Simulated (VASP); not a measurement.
# Re3B (Cmcm) in VASP: further runs, part 2 of 2

VASP 6.6.1. The steps go on from the part before.

## 3. Single point, PBEsol (11.48 Å³/atom)

This run uses another cell than the first one, of 11.48 Å³/atom.

Input file INCAR:

```
SYSTEM = Re3B
ALGO     = Fast           ! electronic algorithm
EDIFF    = 1E-6           ! SCF threshold, eV
ENCUT    = 520            ! plane-wave cutoff, eV
GGA      = PS             ! functional
ISIF     = 2              ! what is computed and relaxed
ISMEAR   = 0              ! smearing method
LASPH    = .True.         ! aspherical terms in the spheres
LCHARG   = .True.         ! write CHGCAR
LELF     = .True.         ! ELF
LREAL    = .False.        ! projectors in reciprocal space
LVHAR    = .True.       
LWAVE    = .False.        ! write WAVECAR
NBANDS   = 34             ! bands
NELM     = 80             ! most SCF steps
PREC     = Accurate       ! precision mode
SIGMA    = 0.1            ! smearing width, eV
```

Input file KPOINTS:

```
k-points
0
Gamma
  12 12 6
  0 0 0
```

Input file POSCAR:

```
Re3B
1.0
    1.4116973205     -4.5697099482      0.0000000000
    1.4116973205      4.5697099482      0.0000000000
    0.0000000000      0.0000000000      7.1178964185
Re B
6 2
Direct
    0.5744063029      0.4255936971      0.2500000000
    0.4255936971      0.5744063029      0.7500000000
    0.8664145958      0.1335854042      0.0639477440
    0.1335854042      0.8664145958      0.5639477440
    0.1335854042      0.8664145958      0.9360522560
    0.8664145958      0.1335854042      0.4360522560
    0.2540741214      0.7459258786      0.2500000000
    0.7459258786      0.2540741214      0.7500000000
```

Potentials or basis: VASP PAW PBE potentials, release 64 (Re, B).

Launch:

```console
$ cat potpaw_PBE.64/Re/POTCAR potpaw_PBE.64/B/POTCAR > POTCAR
$ mpirun -np 1 vasp_std > vasp.out
```

OUTCAR:

```text
SYSTEM = Re3B
   EDIFF = 1E-6
   ENCUT = 520
   GGA = PS
   ISIF = 2
   ISMEAR = 0
   LASPH = .True.
   LREAL = .False.
   NELM = 80
   PREC = Accurate

 ion  position               nearest neighbor table
   1  0.574  0.426  0.250-   7 2.17   7 2.17   4 2.70   4 2.70   5 2.70   5 2.70   6 2.71   3 2.71
                             3 2.71   6 2.71   6 2.98   3 2.98
   2  0.426  0.574  0.750-   8 2.17   8 2.17   3 2.70   3 2.70   6 2.70   6 2.70   5 2.71   5 2.71
                             4 2.71   4 2.71   5 2.98   4 2.98
   3  0.866  0.134  0.064-   7 2.19   7 2.19   8 2.49   5 2.61   6 2.65   2 2.70   2 2.70   5 2.71
                             5 2.71   1 2.71   1 2.71   1 2.98
   4  0.134  0.866  0.564-   8 2.19   8 2.19   7 2.49   6 2.61   5 2.65   1 2.70   1 2.70   6 2.71
                             6 2.71   2 2.71   2 2.71   2 2.98
   5  0.134  0.866  0.936-   8 2.19   8 2.19   7 2.49   3 2.61   4 2.65   1 2.70   1 2.70   3 2.71
                             3 2.71   2 2.71   2 2.71   2 2.98
   6  0.866  0.134  0.436-   7 2.19   7 2.19   8 2.49   4 2.61   3 2.65   2 2.70   2 2.70   4 2.71
                             4 2.71   1 2.71   1 2.71   1 2.98
   7  0.254  0.746  0.250-   1 2.17   1 2.17   3 2.19   3 2.19   6 2.19   6 2.19   5 2.49   4 2.49

   8  0.746  0.254  0.750-   2 2.17   2 2.17   5 2.19   4 2.19   4 2.19   5 2.19   6 2.49   3 2.49

[... 1092 lines left out ...]
     33      12.6570      0.00000
     34      14.1800      0.00000

 [... further k-points ...]

------------------------ aborting loop because EDIFF is reached ----------------------------------------

  FORCE on cell =-STRESS in cart. coord.  units (eV):
  Direction    XX          YY          ZZ          XY          YZ          ZX
  --------------------------------------------------------------------------------------
  -------------------------------------------------------------------------------------
  Total       17.1853949     17.0656381     17.0508179      0.0000000      0.0000000      0.0000000
  in kB      299.8183528    297.7290620    297.4705062      0.0000000      0.0000000      0.0000000
  external PRESSURE =     298.3393070 kB  Pullay stress =       0.0000000 kB

 VOLUME and BASIS-vectors are now :
 -----------------------------------------------------------------------------
  energy-cutoff  :      520.00
  volume of cell :       91.84
      direct lattice vectors                 reciprocal lattice vectors
     1.411697321 -4.569709948  0.000000000     0.354183572 -0.109416135  0.000000000
     1.411697321  4.569709948  0.000000000     0.354183572  0.109416135  0.000000000
     0.000000000  0.000000000  7.117896418     0.000000000  0.000000000  0.140490946

 POSITION                                       TOTAL-FORCE (eV/Angst)
 -----------------------------------------------------------------------------------
      1.41170     -0.68003      1.77947         0.000000      0.082066     -0.000000
      1.41170      0.68003      5.33842         0.000000     -0.082066     -0.000000
      1.41170     -3.34882      0.45517         0.000000     -0.098498     -0.047820
      1.41170      3.34882      4.01412         0.000000      0.098498     -0.047820
      1.41170      3.34882      6.66272         0.000000      0.098498      0.047820
      1.41170     -3.34882      3.10377         0.000000     -0.098498      0.047820
      1.41170      2.24762      1.77947         0.000000     -0.008712     -0.000000
      1.41170     -2.24762      5.33842         0.000000      0.008712      0.000000
 -----------------------------------------------------------------------------------
    total drift:                               -0.000000     -0.000000     -0.000000

  FREE ENERGIE OF THE ION-ELECTRON SYSTEM (eV)
  ---------------------------------------------------
  free  energy   TOTEN  =       -95.5026764192 eV

  energy  without entropy=      -95.4832540348  energy(sigma->0) =      -95.49296523
```

Run time: 12 min. Hardware: 1 thread of Intel Xeon 6975P-C (Granite Rapids), shared host; peak memory 0.56 GiB.

Results:

```
Free energy            : -95.5027 eV
Pressure               : 29.8 GPa
Largest force          : 0.109 eV/Å
Band gap on the k mesh : zero (bands 24 and 25 overlap by 2.34 eV)
```

Forces on the atoms (eV/Å):
```
Re   0.000  0.082  0.000
Re   0.000 -0.082  0.000
Re   0.000 -0.098 -0.048
Re   0.000  0.098 -0.048
Re   0.000  0.098  0.048
Re   0.000 -0.098  0.048
B    0.000 -0.009  0.000
B    0.000  0.009  0.000
```

Caveat: the cell stands under pressure; the PAW data sets were made with another functional, which shifts forces and pressure a little; spin-orbit coupling is left out, which moves the levels of the heavy elements.

## 4. Single point, PBEsol (11.85 Å³/atom)

This run uses another cell than the first one, of 11.85 Å³/atom.

Input file INCAR:

```
SYSTEM = Re3B
PREC = Accurate ; ENCUT = 520
EDIFF = 1E-6 ; ISMEAR = 0
SIGMA = 0.1 ; LREAL = .False.
LASPH = .True. ; NELM = 80
ALGO = Fast ; ISIF = 2
LWAVE = .False. ; LCHARG = .False.
GGA = PS ; NBANDS = 34
```

Input file KPOINTS:

```
Automatic mesh
0
Gamma
  12 12 6
  0 0 0
```

Input file POSCAR:

```
Re3B
1.0
    1.4263265072     -4.6167290175      0.0000000000
    1.4263265072      4.6167290175      0.0000000000
    0.0000000000      0.0000000000      7.1956897920
Re B
6 2
Direct
    0.5749494450      0.4250505550      0.2500000000
    0.4250505550      0.5749494450      0.7500000000
    0.8666460937      0.1333539063      0.0644663318
    0.1333539063      0.8666460937      0.5644663318
    0.1333539063      0.8666460937      0.9355336682
    0.8666460937      0.1333539063      0.4355336682
    0.2542826037      0.7457173963      0.2500000000
    0.7457173963      0.2542826037      0.7500000000
```

Launch:

```console
$ cat potpaw_PBE.64/Re/POTCAR potpaw_PBE.64/B/POTCAR > POTCAR
$ mpirun -np 1 vasp_std > vasp.out
```

Wall time 13 min (1 thread of Intel Xeon 6975P-C (Granite Rapids), shared host); peak memory 0.57 GiB.

It converged, with:

| Property | Result |
| --- | --- |
| Free energy | -95.9034 eV |
| Pressure | 14.2 GPa |
| Largest force | 0.099 eV/Å |
| Band gap on the k mesh | zero (bands 24 and 25 overlap by 2.23 eV) |

Forces on the atoms (eV/Å):
```
Re   0.000  0.072  0.000
Re   0.000 -0.072  0.000
Re   0.000 -0.088 -0.045
Re   0.000  0.088 -0.045
Re   0.000  0.088  0.045
Re   0.000 -0.088  0.045
B    0.000 -0.008  0.000
B    0.000  0.008  0.000
```

Stress tensor (GPa, compression positive):
```
14.38  0.00  0.00
 0.00 14.18  0.00
 0.00  0.00 14.16
```

Levels at points of the mesh, in eV from the Fermi level:
```
           k point  band 22  band 23  band 24  band 25  band 26  band 27
(0.00, 0.00, 0.00)    -1.64    -0.90    -0.78    -0.04     0.04     0.29
(0.50, 0.00, 0.00)    -0.82    -0.69     1.46     1.90     1.99     2.27
(0.50, 0.50, 0.00)    -1.78    -1.73    -1.17    -0.75    -0.62     0.68
(0.00, 0.00, 0.50)    -1.67    -1.17    -1.17     0.10     0.10     0.71
(0.50, 0.00, 0.50)    -1.31     0.77     0.77     1.66     1.66     2.42
(0.50, 0.50, 0.50)    -0.73    -0.71    -0.71     0.20     0.20     0.61
```

Caveat: the cell stands under pressure; the PAW data sets were made with another functional, which shifts forces and pressure a little; spin-orbit coupling is left out, which moves the levels of the heavy elements.

## 5. Summary

| cell | gap on the mesh (eV) | pressure (GPa) | largest force (eV/Å) |
| --- | --- | --- | --- |
| a = 4.680, b = 4.680, c = 6.961 Å, angles 90.0, 90.0, 145.7°, 8 atoms, atomic positions A | none | 70.0 | 0.14 |
| a = 4.783, b = 4.783, c = 7.118 Å, angles 90.0, 90.0, 145.7°, 8 atoms, atomic positions B | none | 29.8 | 0.11 |
| a = 4.832, b = 4.832, c = 7.196 Å, angles 90.0, 90.0, 145.7°, 8 atoms, atomic positions C | none | 14.2 | 0.10 |

Alike in all rows: task single point; level PBEsol; potentials or basis VASP PAW PBE potentials, release 64 (Re, B); no spin polarisation; k mesh 12 × 12 × 6; cutoff (eV) 520; smearing gaussian 0.1 eV.

Caveats: the cell stands under pressure; the PAW data sets were made with another functional, which shifts forces and pressure a little; spin-orbit coupling is left out, which moves the levels of the heavy elements.

Total energies depend on the potentials used, so only differences within one code and one set of settings carry meaning.
